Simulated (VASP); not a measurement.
# Si (P6_3/mmc) in VASP: further runs

Runs on Si. Level: PBE. Tasks: single point.

Everything below comes from runs of VASP 6.6.1. Logs are shortened: lines on timing, memory, paths and dates and some standing lists are left out, and cuts for length are marked.

**1. The cell of the first run**

The structure is hexagonal, space group P6_3/mmc (No. 194). The conventional cell has a = 2.394 Å, b = 2.394 Å, c = 4.067 Å, α = 90.00°, β = 90.00°, γ = 120.00°. Si (site symmetry -6m2) has 12 Si at 2.39 to 2.46 Å within 3.2 Å.

**2. Single point, PBE**

The input, INCAR:

```
SYSTEM = Si
ALGO     = Normal         ! electronic algorithm
EDIFF    = 1E-6           ! SCF threshold, eV
ENCUT    = 500            ! plane-wave cutoff, eV
GGA      = PE             ! functional
GGA_COMPAT= .FALSE.      
ISIF     = 2              ! what is computed and relaxed
ISMEAR   = 1              ! smearing method
LASPH    = .TRUE.         ! aspherical terms in the spheres
LCHARG   = .TRUE.         ! write CHGCAR
LELF     = .TRUE.         ! ELF
LREAL    = .FALSE.        ! projectors in reciprocal space
LVHAR    = .TRUE.       
LWAVE    = .FALSE.        ! write WAVECAR
NBANDS   = 11             ! bands
NELM     = 120            ! most SCF steps
PREC     = Accurate       ! precision mode
SIGMA    = 0.3            ! smearing width, eV
```

The input, KPOINTS:

```
k-points
0
G
  13 13 7
  0 0 0
```

The input, POSCAR:

```
Si
1.0
    2.3941084497      0.0000000000      0.0000000000
   -1.1970542249      2.0733586518      0.0000000000
    0.0000000000      0.0000000000      4.0672415234
Si
2
Direct
    0.3333333333      0.6666666667      0.2500000000
    0.6666666667      0.3333333333      0.7500000000
```

Potentials or basis: VASP PAW PBE potentials, release 64 (Si).

Launch:

```
$ cat potpaw_PBE.64/Si/POTCAR > POTCAR
$ mpirun -np 1 vasp_std > vasp.out
```

OUTCAR:

```text
SYSTEM = Si
   EDIFF = 1E-6
   ENCUT = 500
   GGA = PE
   ISIF = 2
   ISMEAR = 1
   LASPH = .TRUE.
   LREAL = .FALSE.
   NELM = 120
   PREC = Accurate

 ion  position               nearest neighbor table
   1  0.333  0.667  0.250-   2 2.46   2 2.46   2 2.46   2 2.46   2 2.46   2 2.46
   2  0.667  0.333  0.750-   1 2.46   1 2.46   1 2.46   1 2.46   1 2.46   1 2.46

  LATTYP: Found a hexagonal cell.
 ALAT       =     2.3941084497
 C/A-ratio  =     1.6988543372

  Lattice vectors:

 A1 = (   2.3941084497,   0.0000000000,   0.0000000000)
 A2 = (  -1.1970542249,   2.0733586518,   0.0000000000)
 A3 = (   0.0000000000,   0.0000000000,   4.0672415234)

Analysis of symmetry for initial positions (statically):
=====================================================================
 Subroutine PRICEL returns:
 Original cell was already a primitive cell.

 Routine SETGRP: Setting up the symmetry group for a
 hexagonal supercell.

 Subroutine GETGRP returns: Found 24 space group operations
 (whereof 12 operations were pure point group operations)
 out of a pool of 24 trial point group operations.

The static configuration has the point symmetry D_3d.
 The point group associated with its full space group is D_6h.

Analysis of symmetry for dynamics (positions and initial velocities):
=====================================================================
 Subroutine PRICEL returns:
 Original cell was already a primitive cell.

 Routine SETGRP: Setting up the symmetry group for a
 hexagonal supercell.

 Subroutine GETGRP returns: Found 24 space group operations
 (whereof 12 operations were pure point group operations)
 out of a pool of 24 trial point group operations.

The dynamic configuration has the point symmetry D_3d.
 The point group associated with its full space group is D_6h.

 Subroutine INISYM returns: Found 24 space group operations
 (whereof 12 operations are pure point group operations),
 and found     1 'primitive' translations

----------------------------------------------------------------------------------------

                                     Primitive cell

  volume of cell :      20.1892

  direct lattice vectors                    reciprocal lattice vectors
     2.394108450  0.000000000  0.000000000     0.417692022  0.241154611  0.000000000
    -1.197054225  2.073358652  0.000000000     0.000000000  0.482309223  0.000000000
     0.000000000  0.000000000  4.067241523     0.000000000  0.000000000  0.245866884

  length of vectors
     2.394108450  2.394108376  4.067241523     0.482309208  0.482309223  0.245866884

  position of ions in fractional coordinates (direct lattice)
     0.333333333  0.666666667  0.250000000
     0.666666667  0.333333333  0.750000000

  ion indices of the primitive-cell ions
   primitive index   ion index
                 1           1
                 2           2

----------------------------------------------------------------------------------------

 KPOINTS: k-points

Automatic generation of k-mesh.
 Grid dimensions read from file:
 generate k-points for:   13   13    7

 Generating k-lattice:

  Cartesian coordinates                     Fractional coordinates (reciprocal lattice)
     0.032130156  0.018550355  0.000000000     0.076923077  0.000000000  0.000000000
     0.000000000  0.037100709  0.000000000     0.000000000  0.076923077  0.000000000
     0.000000000  0.000000000  0.035123841     0.000000000  0.000000000  0.142857143

  Length of vectors
     0.037100708  0.037100709  0.035123841

  Shift w.r.t. Gamma in fractional coordinates (k-lattice)
     0.000000000  0.000000000  0.000000000

 Subroutine IBZKPT returns following result:
 ===========================================

 Found     84 irreducible k-points:

 Following reciprocal coordinates:
            Coordinates               Weight
  0.000000  0.000000  0.000000      1.000000
  0.076923  0.000000  0.000000      6.000000
  0.153846  0.000000  0.000000      6.000000
  0.230769  0.000000  0.000000      6.000000
  0.307692  0.000000  0.000000      6.000000
  0.384615  0.000000  0.000000      6.000000
[... 16 lines left out ...]
  0.076923  0.000000  0.142857     12.000000
  0.153846  0.000000  0.142857     12.000000
 [... further k-points ...]
   k-points           NKPTS =     84   k-points in BZ     NKDIM =     84   number of bands    NBANDS=     11
   number of dos      NEDOS =    301   number of ions     NIONS =      2
   total plane-waves  NPLWV =   9720
   dimension x,y,z NGX =    18 NGY =   18 NGZ =   30
   dimension x,y,z NGXF=    36 NGYF=   36 NGZF=   60
   ions per type =               2
   NGX,Y,Z   is equivalent  to a cutoff of  12.50, 12.50, 12.26 a.u.
   NGXF,Y,Z  is equivalent  to a cutoff of  25.00, 25.00, 24.52 a.u.
 SYSTEM =  Si
   PREC   = accura    normal or accurate (medium, high low for compatibility)
   ISTART =      0    job   : 0-new  1-cont  2-samecut
   ICHARG =      2    charge: 1-file 2-atom 10-const
   ISPIN  =      1    spin polarized calculation?
   LNONCOLLINEAR =      F non collinear calculations
   LSORBIT =      F    spin-orbit coupling
   LASPH  =      T    aspherical Exc in radial PAW
   ENCUT  =  500.0 eV  36.75 Ry    6.06 a.u.   4.37  4.37  7.42*2*pi/ulx,y,z
   NELM   =    120;   NELMIN=  2; NELMDL= -5     # of ELM steps
   EDIFF  = 0.1E-05   stopping-criterion for ELM
   LREAL  =      F    real-space projection
   EDIFFG = 0.1E-04   stopping-criterion for IOM
   NSW    =      0    number of steps for IOM
   IBRION =     -1    ionic relax: 0-MD 1-quasi-New 2-CG
   NFREE  =      0    steps in history (QN), initial steepest desc. (CG)
   ISIF   =      2    stress and relaxation
   ISYM   =      2    0-nonsym 1-usesym 2-fastsym
   POTIM  = 0.5000    time-step for ionic-motion
   TEBEG  =    0.0;   TEEND  =   0.0 temperature during run
   PSTRESS=    0.0 pullay stress
   NELECT =       8.0000    total number of electrons
   NUPDOWN=      -1.0000    fix difference up-down
   EMIN   =  10.00;   EMAX   =-10.00  energy-range for DOS
   EFERMI =   0.00;   METHOD = LEGACY
   ISMEAR =     1;   SIGMA  =   0.30  broadening in eV -4-tet -1-fermi 0-gaus
   EFERMI_NEDOS =   21; number of points for ismear=-14 and -15
   IALGO  =     38    algorithm
   IMIX   =      4    mixing-type and parameters
     AMIX     =   0.40;   BMIX     =  1.00
     AMIX_MAG =   1.60;   BMIX_MAG =  1.00
  volume/ion in A,a.u.               =      10.09        68.12
  Fermi-wavevector in a.u.,A,eV,Ry     =   1.202446  2.272293 19.672328  1.445875
  Thomas-Fermi vector in A             =   2.338227
   LORBIT       =      0    0 simple, 1 ext, 2 COOP (PROOUT), +10 PAW based schemes
   GGA     = PE    functional components
   LHFCALC =     F    Hartree Fock is set to
   AEXX    =    0.0000 exact exchange contribution
   IVDW    =     0    specifies the selected vdW correction
   LEPSILON=     F    determine dielectric tensor
   LRPA    =     F    only Hartree local field effects (RPA)
 non-spin polarized calculation
 Methfessel and Paxton  Order N= 1 SIGMA  =   0.30
  energy-cutoff  :      500.00
  volume of cell :       20.19
 maximum number of plane-waves:       543
 NGX is ok and might be reduce to    18
   NGX =  9   NGY =  9   NGZ = 15

 number of electron       8.0000000 magnetization

 Free energy of the ion-electron system (eV)
  ---------------------------------------------------
  ext. energy  EPLUGINS =         0.00000000
  ---------------------------------------------------
  free energy    TOTEN  =        -8.50745937 eV

  energy without entropy =       -8.50671370  energy(sigma->0) =       -8.50721082

 E-fermi :  15.5657     XC(G=0): -12.7097

 val. band max:       15.5079471830   @ k =   0.3846   0.2308   0.0000
 cond. band min:      15.6367493592   @ k =   0.1538   0.0769   0.4286
 fundamental gap:      0.1288021762
 Fermi energy:        15.5657084657

 k-point     1 :       0.0000    0.0000    0.0000
  band No.  band energies     occupation
      1      -2.5617      2.00000
      2       5.8616      2.00000
      3       6.1356      2.00000
      4      27.6588      0.00000
      5      27.6718      0.00000
      6      27.6718      0.00000
      7      27.7969      0.00000
      8      27.7969      0.00000
      9      30.4777      0.00000
     10      32.6406      0.00000
     11      33.7055      0.00000

 k-point     2 :       0.0769    0.0000    0.0000
  band No.  band energies     occupation
      1      -2.3622      2.00000
      2       6.0473      2.00000
      3       6.3268      2.00000
      4      24.2703      0.00000
      5      25.7614      0.00000
      6      27.0873      0.00000
      7      28.9273      0.00000
      8      29.9615      0.00000
      9      30.4996      0.00000
     10      31.8649      0.00000
     11      32.1581      0.00000

 k-point     3 :       0.1538    0.0000    0.0000
  band No.  band energies     occupation
      1      -1.7650      2.00000
      2       6.6044      2.00000
      3       6.8947      2.00000
      4      20.3858     -0.00000
      5      24.1147      0.00000
      6      25.5416      0.00000
      7      27.8072      0.00000
      8      28.1223      0.00000
      9      30.6346      0.00000
     10      30.7792      0.00000
     11      31.2152      0.00000

 k-point     4 :       0.2308    0.0000    0.0000
  band No.  band energies     occupation
      1      -0.7748      2.00000
      2       7.5330      2.00000
      3       7.8165      2.00000
      4      16.6729     -0.00000
      5      22.7998      0.00000
      6      23.2643      0.00000
      7      24.4518      0.00000
      8      25.9744      0.00000
      9      29.8036      0.00000
     10      30.3966      0.00000
     11      30.5654      0.00000

 k-point     5 :       0.3077    0.0000    0.0000
  band No.  band energies     occupation
      1       0.6003      2.00000
      2       8.8323      2.00000
      3       8.9996      2.00000
      4      13.3315      2.00000
      5      20.5847     -0.00000
      6      20.9935     -0.00000
      7      21.8161      0.00000
      8      24.6433      0.00000
      9      28.9966      0.00000
     10      29.2836      0.00000
     11      30.5305      0.00000
[... 211 lines left out ...]
 k-point    21 :       0.3077    0.3077    0.0000
  band No.  band energies     occupation
      1       6.7113      2.00000
      2       9.0117      2.00000
      3       9.1480      2.00000
      4      14.6191      2.00008
      5      15.0192      2.02722
      6      16.6074     -0.00001
      7      18.1500     -0.00000
      8      18.3577     -0.00000
      9      19.1551     -0.00000
     10      36.2517      0.00000
     11      36.8158      0.00000

 k-point    22 :       0.0000    0.0000    0.1429
  band No.  band energies     occupation
      1      -2.3827      2.00000
      2       3.7632      2.00000
      3       8.5454      2.00000
      4      25.1251      0.00000
      5      27.7930      0.00000
      6      27.7930      0.00000
      7      27.9330      0.00000
      8      27.9330      0.00000
      9      32.3126      0.00000
     10      32.7914      0.00000
     11      32.8474      0.00000

 k-point    23 :       0.0769    0.0000    0.1429
  band No.  band energies     occupation
      1      -2.1834      2.00000
      2       3.9547      2.00000
      3       8.7300      2.00000
      4      24.2174      0.00000
      5      25.5474      0.00000
      6      25.9042      0.00000
      7      27.9128      0.00000
      8      29.9017      0.00000
      9      30.2060      0.00000
     10      31.4324      0.00000
     11      32.4688      0.00000

 k-point    24 :       0.1538    0.0000    0.1429
  band No.  band energies     occupation
      1      -1.5869      2.00000
      2       4.5270      2.00000
      3       9.2791      2.00000
      4      20.5184     -0.00000
      5      24.2613      0.00000
      6      25.1307      0.00000
      7      25.6785      0.00000
      8      28.0017      0.00000
      9      29.3574      0.00000
     10      30.3223      0.00000
     11      32.9110      0.00000

 [... further k-points ...]

------------------------ aborting loop because EDIFF is reached ----------------------------------------

  FORCE on cell =-STRESS in cart. coord.  units (eV):
  Direction    XX          YY          ZZ          XY          YZ          ZX
  --------------------------------------------------------------------------------------
  -------------------------------------------------------------------------------------
  Total        8.6852826      8.6852819      8.7188054     -0.0000000      0.0000000      0.0000000
  in kB      689.2492833    689.2492267    691.9095921     -0.0000000      0.0000000      0.0000000
  external PRESSURE =     690.1360340 kB  Pullay stress =       0.0000000 kB

 VOLUME and BASIS-vectors are now :
 -----------------------------------------------------------------------------
  energy-cutoff  :      500.00
  volume of cell :       20.19
      direct lattice vectors                 reciprocal lattice vectors
     2.394108450  0.000000000  0.000000000     0.417692022  0.241154611  0.000000000
    -1.197054225  2.073358652  0.000000000     0.000000000  0.482309223  0.000000000
     0.000000000  0.000000000  4.067241523     0.000000000  0.000000000  0.245866884

 POSITION                                       TOTAL-FORCE (eV/Angst)
 -----------------------------------------------------------------------------------
     -0.00000      1.38224      1.01681        -0.000000      0.000000      0.000000
      1.19705      0.69112      3.05043         0.000000      0.000000      0.000000
 -----------------------------------------------------------------------------------
    total drift:                                0.000000     -0.000000     -0.000000

  FREE ENERGIE OF THE ION-ELECTRON SYSTEM (eV)
  ---------------------------------------------------
  free  energy   TOTEN  =        -8.5074593722 eV

  energy  without entropy=       -8.5067137043  energy(sigma->0) =       -8.50721082
```

Wall time 15 s (1 thread of Intel Xeon 8259CL, shared host); peak memory 0.13 GiB.

Results:

| Item | Value |
| --- | --- |
| Free energy | -8.5075 eV |
| Pressure | 69.0 GPa |
| Band gap on the k mesh | zero (band 4 reaches 27.66 eV, above the bottom of band 5 at 12.42 eV) |

Stress tensor (GPa, compression positive):
```
68.92  0.00  0.00
 0.00 68.92  0.00
 0.00  0.00 69.19
```

Levels at points of the mesh, in eV from the Fermi level:
```csv
k point,band 1,band 2,band 3,band 4,band 5,band 6,band 7,band 8
"(0.00, 0.00, 0.00)",-18.13,-9.70,-9.43,12.09,12.11,12.11,12.23,12.23
```

**3. Single point, PBE**

This run uses another cell than the first one, of 10.31 Å³/atom, 1.021 times its volume.

The input, INCAR:

```
PREC = Accurate
ENCUT = 500
EDIFF = 1E-6
ISMEAR = 1
SIGMA = 0.3
LREAL = False
LASPH = True
NELM = 120
ALGO = Normal
ISIF = 2
LWAVE = False
LCHARG = True
GGA = PE
LELF = True
LVHAR = True
NBANDS = 11
GGA_COMPAT = False
```

The input, KPOINTS:

```
regular mesh
0
Gamma
  13 13 7
```

The input, POSCAR:

```
Si
1.0
    2.4109689239      0.0000000000      0.0000000000
   -1.2054844619      2.0879602501      0.0000000000
    0.0000000000      0.0000000000      4.0958850130
Si
2
Direct
    0.3333333333      0.6666666667      0.2500000000
    0.6666666667      0.3333333333      0.7500000000
```

Potentials or basis: VASP PAW PBE potentials, release 64 (Si).

Launch:

```
$ cat potpaw_PBE.64/Si/POTCAR > POTCAR
$ mpirun -np 1 vasp_std > vasp.out
```

Run time: 19 s. Hardware: 1 thread of Intel Xeon 8259CL, shared host; peak memory 0.13 GiB.

It converged, with:

```yaml
Free_energy: -8.6827 eV
Pressure: 61.8 GPa
Band_gap_on_the_k_mesh: zero (band 4 reaches 27.11 eV, above the bottom of band 5 at 12.06 eV)
```

Stress tensor (GPa, compression positive):
```
61.73  0.00  0.00
 0.00 61.73  0.00
 0.00  0.00 62.00
```

Levels at points of the mesh, in eV from the Fermi level:
| k point | band 1 | band 2 | band 3 | band 4 | band 5 | band 6 | band 7 | band 8 |
| --- | --- | --- | --- | --- | --- | --- | --- | --- |
| (0.00, 0.00, 0.00) | -17.90 | -9.55 | -9.36 | 11.89 | 11.89 | 12.00 | 12.11 | 12.11 |
